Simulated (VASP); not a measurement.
# ZnNi (P4/mmm) in VASP: further runs, part 3 of 3

VASP 6.6.1.

**7. Single point, PBEsol+D4, collinear spin, ferromagnetic start**

This run uses another cell than the first one, of 12.19 Å³/atom.

The input, INCAR:

```
ALGO = Normal ; EDIFF = 1E-6
ENCUT = 520 ; GGA = PS
ISIF = 2 ; ISMEAR = 0
ISPIN = 2 ; IVDW = 13
LASPH = T ; LCHARG = T
LELF = T ; LMAXMIX = 4
LORBIT = 11 ; LREAL = F
LVHAR = T ; LWAVE = F
MAGMOM = 0 2 ; NBANDS = 22
NELM = 150 ; PREC = Accurate
SIGMA = 0.1
```

The input, KPOINTS:

```
k-points
0
Gamma
  8 8 7
```

The input, POSCAR:

```
ZnNi
1.0
    2.7541810000      0.0000000000      0.0000000000
    0.0000000000      2.7541810000      0.0000000000
    0.0000000000      0.0000000000      3.2140000000
Zn Ni
1 1
Direct
    0.5000000000      0.5000000000      0.5000000000
    0.0000000000      0.0000000000      0.0000000000
```

Potentials or basis: VASP PAW PBE potentials, release 64 (Zn, Ni).

Command:

```
cat potpaw_PBE.64/Zn/POTCAR potpaw_PBE.64/Ni/POTCAR > POTCAR
mpirun -np 1 vasp_std > vasp.out
```

OUTCAR:

```text
EDIFF = 1E-6
   ENCUT = 520
   GGA = PS
   ISIF = 2
   ISMEAR = 0
   ISPIN = 2
   IVDW = 13
   LASPH = T
   LORBIT = 11
   LREAL = F
   NELM = 150
   PREC = Accurate

 ion  position               nearest neighbor table
   1  0.500  0.500  0.500-   2 2.52   2 2.52   2 2.52   2 2.52   2 2.52   2 2.52   2 2.52   2 2.52

   2  0.000  0.000  0.000-   1 2.52   1 2.52   1 2.52   1 2.52   1 2.52   1 2.52   1 2.52   1 2.52

  LATTYP: Found a simple tetragonal cell.
 ALAT       =     2.7541810000
 C/A-ratio  =     1.1669530797

  Lattice vectors:

 A1 = (   2.7541810000,   0.0000000000,   0.0000000000)
 A2 = (   0.0000000000,   2.7541810000,   0.0000000000)
 A3 = (   0.0000000000,   0.0000000000,   3.2140000000)

Analysis of symmetry for initial positions (statically):
=====================================================================
 Subroutine PRICEL returns:
 Original cell was already a primitive cell.

 Routine SETGRP: Setting up the symmetry group for a
 simple tetragonal supercell.

 Subroutine GETGRP returns: Found 16 space group operations
 (whereof 16 operations were pure point group operations)
 out of a pool of 16 trial point group operations.

The static configuration has the point symmetry D_4h.

Analysis of symmetry for dynamics (positions and initial velocities):
=====================================================================
 Subroutine PRICEL returns:
 Original cell was already a primitive cell.

 Routine SETGRP: Setting up the symmetry group for a
 simple tetragonal supercell.

 Subroutine GETGRP returns: Found 16 space group operations
 (whereof 16 operations were pure point group operations)
 out of a pool of 16 trial point group operations.

The dynamic configuration has the point symmetry D_4h.

Analysis of structural, dynamic, and magnetic symmetry:
=====================================================================
 Subroutine PRICEL returns:
 Original cell was already a primitive cell.

 Routine SETGRP: Setting up the symmetry group for a
 simple tetragonal supercell.

 Subroutine GETGRP returns: Found 16 space group operations
 (whereof 16 operations were pure point group operations)
 out of a pool of 16 trial point group operations.

The overall configuration has the point symmetry D_4h.

 Subroutine INISYM returns: Found 16 space group operations
 (whereof 16 operations are pure point group operations),
 and found     1 'primitive' translations

----------------------------------------------------------------------------------------

                                     Primitive cell

  volume of cell :      24.3798

  direct lattice vectors                    reciprocal lattice vectors
     2.754181000  0.000000000  0.000000000     0.363084343  0.000000000  0.000000000
     0.000000000  2.754181000  0.000000000     0.000000000  0.363084343  0.000000000
     0.000000000  0.000000000  3.214000000     0.000000000  0.000000000  0.311138768

  length of vectors
     2.754181000  2.754181000  3.214000000     0.363084343  0.363084343  0.311138768

  position of ions in fractional coordinates (direct lattice)
     0.500000000  0.500000000  0.500000000
     0.000000000  0.000000000  0.000000000

  ion indices of the primitive-cell ions
[... 68 lines left out ...]
   ICHARG =      2    charge: 1-file 2-atom 10-const
   ISPIN  =      2    spin polarized calculation?
   LNONCOLLINEAR =      F non collinear calculations
   LSORBIT =      F    spin-orbit coupling
   LASPH  =      T    aspherical Exc in radial PAW
   ENCUT  =  520.0 eV  38.22 Ry    6.18 a.u.   5.12  5.12  5.98*2*pi/ulx,y,z
   NELM   =    150;   NELMIN=  2; NELMDL= -5     # of ELM steps
   EDIFF  = 0.1E-05   stopping-criterion for ELM
   LREAL  =      F    real-space projection
   EDIFFG = 0.1E-04   stopping-criterion for IOM
   NSW    =      0    number of steps for IOM
   IBRION =     -1    ionic relax: 0-MD 1-quasi-New 2-CG
   NFREE  =      0    steps in history (QN), initial steepest desc. (CG)
   ISIF   =      2    stress and relaxation
   ISYM   =      2    0-nonsym 1-usesym 2-fastsym
   POTIM  = 0.5000    time-step for ionic-motion
   TEBEG  =    0.0;   TEEND  =   0.0 temperature during run
   PSTRESS=    0.0 pullay stress
   NELECT =      22.0000    total number of electrons
   NUPDOWN=      -1.0000    fix difference up-down
   EMIN   =  10.00;   EMAX   =-10.00  energy-range for DOS
   EFERMI =   0.00;   METHOD = LEGACY
   ISMEAR =     0;   SIGMA  =   0.10  broadening in eV -4-tet -1-fermi 0-gaus
   EFERMI_NEDOS =   21; number of points for ismear=-14 and -15
   IALGO  =     38    algorithm
   IMIX   =      4    mixing-type and parameters
     AMIX     =   0.40;   BMIX     =  1.00
     AMIX_MAG =   1.60;   BMIX_MAG =  1.00
  volume/ion in A,a.u.               =      12.19        82.26
  Fermi-wavevector in a.u.,A,eV,Ry     =   1.581996  2.989539 34.051466  2.502712
  Thomas-Fermi vector in A             =   2.681987
   LORBIT       =     11    0 simple, 1 ext, 2 COOP (PROOUT), +10 PAW based schemes
   GGA     = PS    functional components
   LHFCALC =     F    Hartree Fock is set to
   AEXX    =    0.0000 exact exchange contribution
   IVDW    =    13    specifies the selected vdW correction
   LEPSILON=     F    determine dielectric tensor
   LRPA    =     F    only Hartree local field effects (RPA)
 spin polarized calculation
 Gauss-broadening in eV      SIGMA  =   0.10
  energy-cutoff  :      520.00
  volume of cell :       24.38
 maximum number of plane-waves:       672
   NGX = 11   NGY = 11   NGZ = 11

 number of electron      21.9999996 magnetization       0.0019752

 number of electron      21.9999996 magnetization      -0.0011813

 Free energy of the ion-electron system (eV)
  ---------------------------------------------------
  ext. energy  EPLUGINS =         0.00000000
  ---------------------------------------------------
  free energy    TOTEN  =        -8.22324227 eV

  energy without entropy =       -8.21785481  energy(sigma->0) =       -8.22054854

 E-fermi :   5.7895     XC(G=0): -12.8287

 val. band max:        5.7622000633   @ k =   0.3750   0.3750   0.2857
 cond. band min:       5.7904122465   @ k =   0.3750   0.2500   0.4286
 fundamental gap:      0.0282121832
 Fermi energy:         5.7894875211

 spin component 1

 k-point     1 :       0.0000    0.0000    0.0000
  band No.  band energies     occupation
      1      -4.2122      1.00000
      2      -1.7860      1.00000
      3      -1.6994      1.00000
      4      -0.9712      1.00000
      5      -0.9712      1.00000
      6      -0.8170      1.00000
[... 589 lines left out ...]
     21      29.8359      0.00000
     22      30.8217      0.00000

 [... further k-points ...]

 spin component 2

 k-point     1 :       0.0000    0.0000    0.0000
  band No.  band energies     occupation
      1      -4.2120      1.00000
      2      -1.7859      1.00000
      3      -1.6993      1.00000
      4      -0.9712      1.00000
      5      -0.9712      1.00000
      6      -0.8171      1.00000
[... 589 lines left out ...]
     21      29.8361      0.00000
     22      30.8218      0.00000

 [... further k-points ...]

------------------------ aborting loop because EDIFF is reached ----------------------------------------

  DFT-D4 for vdW energy calculation

  Edisp (eV):   -0.46456

  FORCE on cell =-STRESS in cart. coord.  units (eV):
  Direction    XX          YY          ZZ          XY          YZ          ZX
  --------------------------------------------------------------------------------------
  -------------------------------------------------------------------------------------
  Total      -1.78209    -1.78209    -1.51398     0.00000     0.00000     0.00000
  in kB    -117.11392  -117.11392   -99.49469     0.00000     0.00000     0.00000
  external pressure =     -111.24 kB  Pullay stress =        0.00 kB

 VOLUME and BASIS-vectors are now :
 -----------------------------------------------------------------------------
  energy-cutoff  :      520.00
  volume of cell :       24.38
      direct lattice vectors                 reciprocal lattice vectors
     2.754181000  0.000000000  0.000000000     0.363084343  0.000000000  0.000000000
     0.000000000  2.754181000  0.000000000     0.000000000  0.363084343  0.000000000
     0.000000000  0.000000000  3.214000000     0.000000000  0.000000000  0.311138768

 POSITION                                       TOTAL-FORCE (eV/Angst)
 -----------------------------------------------------------------------------------
      1.37709      1.37709      1.60700         0.000000      0.000000      0.000000
      0.00000      0.00000      0.00000         0.000000      0.000000      0.000000
 -----------------------------------------------------------------------------------
    total drift:                               -0.000000      0.000000      0.000000

  FREE ENERGIE OF THE ION-ELECTRON SYSTEM (eV)
  ---------------------------------------------------
  free  energy   TOTEN  =        -8.6877980967 eV

  energy  without entropy=       -8.6824106369  energy(sigma->0) =       -8.68510437

 total charge

# of ion       s       p       d       tot
------------------------------------------
    1        0.606   0.545   9.745  10.897
    2        0.424   0.417   8.420   9.260
--------------------------------------------------
tot          1.030   0.962  18.165  20.157

 magnetization (x)

# of ion       s       p       d       tot
------------------------------------------
    1        0.000   0.000   0.000   0.000
    2        0.000   0.000  -0.000  -0.000
--------------------------------------------------
tot          0.000   0.000  -0.000  -0.000
```

It took 95 s on 1 thread of Intel Xeon (Emerald Rapids), shared host; peak memory 0.17 GiB.

What came out:

```
Free energy                                           : -8.6878 eV
Pressure                                              : -11.1 GPa
Band gap on the k mesh                                : zero (filled and empty bands overlap)
Net moment                                            : 0.00 μB per cell
Valence electrons inside the program's atomic spheres : Zn 10.90; Ni 9.26
Dispersion energy per atom                            : -0.232 eV
```

Stress tensor (GPa, compression positive):
```
-11.71   0.00   0.00
  0.00 -11.71   0.00
  0.00   0.00  -9.95
```

Caveat: the cell stands under tension; the moments typed at the start vanished in this run; the PAW data sets were made with another functional, which shifts forces and pressure a little.

The gap in the log of VASP goes by the Fermi energy; the results here count the filled bands.